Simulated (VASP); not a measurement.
# AsP (C2/m) in VASP: single point with r2SCAN

Aim: the single point of AsP with r2SCAN.

Program: VASP 6.6.1. These are calculated values, not measurements. Logs are shortened: lines on timing, memory, paths and dates and some standing lists are left out, and cuts for length are marked.

### Step 1. The cell of the first run

The structure is monoclinic, space group C2/m (No. 12). Conventional cell: a = 11.317 Å, b = 3.623 Å, c = 4.719 Å, α = 90.00°, β = 91.95°, γ = 90.00°. P (site symmetry m) has 1 P at 2.22 Å and 2 As at 2.40 Å within 2.9 Å. As (site symmetry m) has 2 P at 2.40 Å and 1 As at 2.51 Å within 3.2 Å.

### Step 2. Single point, r2SCAN (strain +3.9%)

File POSCAR:

```
AsP
1.0
    5.6541838536     -1.8116792177      0.2159854744
    5.6541838536      1.8116792177      0.2159854744
   -0.0191867310      0.0000000000      4.7185111981
P As
2 2
Direct
    0.0937336704      0.0937336704      0.0633920100
    0.9062663296      0.9062663296      0.9366079900
    0.3964388100      0.3964388100      0.6054331598
    0.6035611900      0.6035611900      0.3945668402
```

File INCAR.step1:

```
  ALGO = Normal
  EDIFF = 1E-4
  ENCUT = 520
  GGA = PE
  ISMEAR = 0
  LASPH = True
  LCHARG = False
  LREAL = False
  LWAVE = True
  NBANDS = 18
  NELM = 100
  PREC = Accurate
  SIGMA = 0.01
```

File INCAR.step2:

```
  ALGO = Normal
  EDIFF = 1E-6
  ENCUT = 520
  ISIF = 2
  ISMEAR = 0
  ISTART = 1
  LASPH = True
  LCHARG = True
  LELF = True
  LMIXTAU = True
  LREAL = False
  LVHAR = True
  LWAVE = False
  METAGGA = R2SCAN
  NBANDS = 18
  NELM = 100
  PREC = Accurate
  SIGMA = 0.01
```

File KPOINTS:

```
k-points
0
Gamma
  8 8 6
```

Potentials or basis: VASP PAW PBE potentials, release 64 (P, As).

Launch:

```sh
$ cat potpaw_PBE.64/P/POTCAR potpaw_PBE.64/As/POTCAR > POTCAR
$ cp INCAR.step1 INCAR
$ mpirun -np 1 vasp_std > vasp.out
$ cp INCAR.step2 INCAR
$ mpirun -np 1 vasp_std > vasp.out
```

OUTCAR:

```text
EDIFF = 1E-6
   ENCUT = 520
   ISIF = 2
   ISMEAR = 0
   ISTART = 1
   LASPH = True
   LREAL = False
   METAGGA = R2SCAN
   NELM = 100
   PREC = Accurate

 ion  position               nearest neighbor table
   1  0.094  0.094  0.063-   2 2.22   4 2.40   4 2.40
   2  0.906  0.906  0.937-   1 2.22   3 2.40   3 2.40
   3  0.396  0.396  0.605-   2 2.40   2 2.40   4 2.51
   4  0.604  0.604  0.395-   1 2.40   1 2.40   3 2.51

  LATTYP: Found a base centered monoclinic cell.
 ALAT       =    11.3166151787
 B/A-ratio  =     0.3201804054
 C/A-ratio  =     0.4169577327
 COS(beta)  =    -0.0341078050

  Lattice vectors:

 A1 = (  -5.6541838536,   1.8116792177,  -0.2159854744)
 A2 = (  -5.6541838536,  -1.8116792177,  -0.2159854744)
 A3 = (  -0.0191867310,   0.0000000000,   4.7185111981)

Analysis of symmetry for initial positions (statically):
=====================================================================
 Subroutine PRICEL returns:
 Original cell was already a primitive cell.

 Routine SETGRP: Setting up the symmetry group for a
 base centered monoclinic supercell.

 Subroutine GETGRP returns: Found  4 space group operations
 (whereof  4 operations were pure point group operations)
 out of a pool of  4 trial point group operations.

The static configuration has the point symmetry C_2h.

Analysis of symmetry for dynamics (positions and initial velocities):
=====================================================================
 Subroutine PRICEL returns:
 Original cell was already a primitive cell.

 Routine SETGRP: Setting up the symmetry group for a
 base centered monoclinic supercell.

 Subroutine GETGRP returns: Found  4 space group operations
 (whereof  4 operations were pure point group operations)
 out of a pool of  4 trial point group operations.

The dynamic configuration has the point symmetry C_2h.

 Subroutine INISYM returns: Found  4 space group operations
 (whereof  4 operations are pure point group operations),
 and found     1 'primitive' translations

----------------------------------------------------------------------------------------

                                     Primitive cell

  volume of cell :      96.6838

  direct lattice vectors                    reciprocal lattice vectors
     5.654183854 -1.811679218  0.215985474     0.088416359 -0.275987048  0.000359525
     5.654183854  1.811679218  0.215985474     0.088416359  0.275987048  0.000359525
[... 91 lines left out ...]
   EDIFFG = 0.1E-04   stopping-criterion for IOM
   NSW    =      0    number of steps for IOM
   IBRION =     -1    ionic relax: 0-MD 1-quasi-New 2-CG
   NFREE  =      0    steps in history (QN), initial steepest desc. (CG)
   ISIF   =      2    stress and relaxation
   ISYM   =      2    0-nonsym 1-usesym 2-fastsym
   POTIM  = 0.5000    time-step for ionic-motion
   TEBEG  =    0.0;   TEEND  =   0.0 temperature during run
   PSTRESS=    0.0 pullay stress
   NELECT =      20.0000    total number of electrons
   NUPDOWN=      -1.0000    fix difference up-down
   EMIN   =  10.00;   EMAX   =-10.00  energy-range for DOS
   EFERMI =   0.00;   METHOD = LEGACY
   ISMEAR =     0;   SIGMA  =   0.01  broadening in eV -4-tet -1-fermi 0-gaus
   EFERMI_NEDOS =   21; number of points for ismear=-14 and -15
   IALGO  =     38    algorithm
   IMIX   =      4    mixing-type and parameters
     AMIX     =   0.40;   BMIX     =  1.00
     AMIX_MAG =   1.60;   BMIX_MAG =  1.00
  volume/ion in A,a.u.               =      24.17       163.11
  Fermi-wavevector in a.u.,A,eV,Ry     =   0.968204  1.829641 12.754364  0.937419
  Thomas-Fermi vector in A             =   2.098154
   LORBIT       =      0    0 simple, 1 ext, 2 COOP (PROOUT), +10 PAW based schemes
   METAGGA = R2SCAN    functional components
   LHFCALC =     F    Hartree Fock is set to
   AEXX    =    0.0000 exact exchange contribution
   IVDW    =     0    specifies the selected vdW correction
   LEPSILON=     F    determine dielectric tensor
   LRPA    =     F    only Hartree local field effects (RPA)
 non-spin polarized calculation
 Gauss-broadening in eV      SIGMA  =   0.01
  energy-cutoff  :      520.00
  volume of cell :       96.68
 maximum number of plane-waves:      2628
 NGX is ok and might be reduce to    48
   NGX = 23   NGY = 23   NGZ = 17

 number of electron      19.9999999 magnetization

 Free energy of the ion-electron system (eV)
  ---------------------------------------------------
  ext. energy  EPLUGINS =         0.00000000
  ---------------------------------------------------
  free energy    TOTEN  =       -47.16629635 eV

  energy without entropy =      -47.16629635  energy(sigma->0) =      -47.16629635

 E-fermi :   3.9051     XC(G=0):  -9.4153

 val. band max:        3.8405362644   @ k =   0.5000   0.5000  -0.0000
 cond. band min:       4.6503570221   @ k =   0.5000   0.5000  -0.0000
 fundamental gap:      0.8098207577
 Fermi energy:         3.9051108185

 k-point     1 :       0.0000    0.0000    0.0000
  band No.  band energies     occupation
      1     -11.3394      2.00000
      2      -8.6574      2.00000
      3      -6.1176      2.00000
      4      -1.9106      2.00000
      5      -1.7568      2.00000
      6      -0.1042      2.00000
[... 481 lines left out ...]
      5      -1.3469      2.00000
      6      -1.2676      2.00000
[... 10 lines left out ...]
     17      10.1926      0.00000
     18      11.1760      0.00000

 [... further k-points ...]

------------------------ aborting loop because EDIFF is reached ----------------------------------------

  FORCE on cell =-STRESS in cart. coord.  units (eV):
  Direction    XX          YY          ZZ          XY          YZ          ZX
  --------------------------------------------------------------------------------------
  -------------------------------------------------------------------------------------
  Total       -0.5710274     -3.6577200     -1.2847211      0.0000000      0.0000000     -0.0178018
  in kB       -9.4626738    -60.6132216    -21.2895150      0.0000000      0.0000000     -0.2949990
  external PRESSURE =     -30.4551368 kB  Pullay stress =       0.0000000 kB

 VOLUME and BASIS-vectors are now :
 -----------------------------------------------------------------------------
  energy-cutoff  :      520.00
  volume of cell :       96.68
      direct lattice vectors                 reciprocal lattice vectors
     5.654183854 -1.811679218  0.215985474     0.088416359 -0.275987048  0.000359525
     5.654183854  1.811679218  0.215985474     0.088416359  0.275987048  0.000359525
    -0.019186731  0.000000000  4.718511198    -0.008094354  0.000000000  0.211898341

 POSITION                                       TOTAL-FORCE (eV/Angst)
 -----------------------------------------------------------------------------------
      1.05876      0.00000      0.33961        -0.114498      0.000000      0.015834
     10.23042      0.00000      4.81088         0.114498      0.000000     -0.015834
      4.47146      0.00000      3.02799        -0.001679      0.000000      0.022093
      6.81772      0.00000      2.12249         0.001679      0.000000     -0.022093
 -----------------------------------------------------------------------------------
    total drift:                                0.000000     -0.000000     -0.000000

  FREE ENERGIE OF THE ION-ELECTRON SYSTEM (eV)
  ---------------------------------------------------
  free  energy   TOTEN  =       -47.1662963451 eV

  energy  without entropy=      -47.1662963451  energy(sigma->0) =      -47.16629635
```

OUTCAR.step1:

```text
EDIFF = 1E-4
   ENCUT = 520
   GGA = PE
   ISMEAR = 0
[... 736 lines left out ...]
      1.05876      0.00000      0.33961         0.025920      0.000000     -0.201796
     10.23042      0.00000      4.81088        -0.025920      0.000000      0.201796
      4.47146      0.00000      3.02799        -0.206795      0.000000     -0.162983
      6.81772      0.00000      2.12249         0.206795      0.000000      0.162983
 -----------------------------------------------------------------------------------
    total drift:                               -0.000000     -0.000000     -0.000000

  FREE ENERGIE OF THE ION-ELECTRON SYSTEM (eV)
  ---------------------------------------------------
  free  energy   TOTEN  =       -19.8869435104 eV

  energy  without entropy=      -19.8869435104  energy(sigma->0) =      -19.88694351
```

It took 16 min on 1 thread of AMD EPYC 7R13 (Zen 3), shared host; peak memory 0.39 GiB.

What came out:

| Quantity | Value |
| --- | --- |
| Free energy | -47.1663 eV |
| Pressure | -3.0 GPa |
| Largest force | 0.116 eV/Å |
| Band gap on the k mesh | 0.81 eV |

Forces in eV/Å, atoms in the order of the input:
```
P   -0.114  0.000  0.016
P    0.114  0.000 -0.016
As  -0.002  0.000  0.022
As   0.002  0.000 -0.022
```

Stress tensor (GPa, compression positive):
```
-0.95  0.00 -0.03
 0.00 -6.06  0.00
-0.03  0.00 -2.13
```

Caveat: the cell differs from its parent crystal (strain +3.9%); the stress differs along the axes, from -6 to -1 GPa; the PAW data sets were made with another functional, which shifts forces and pressure a little. A k mesh can miss the band edges.
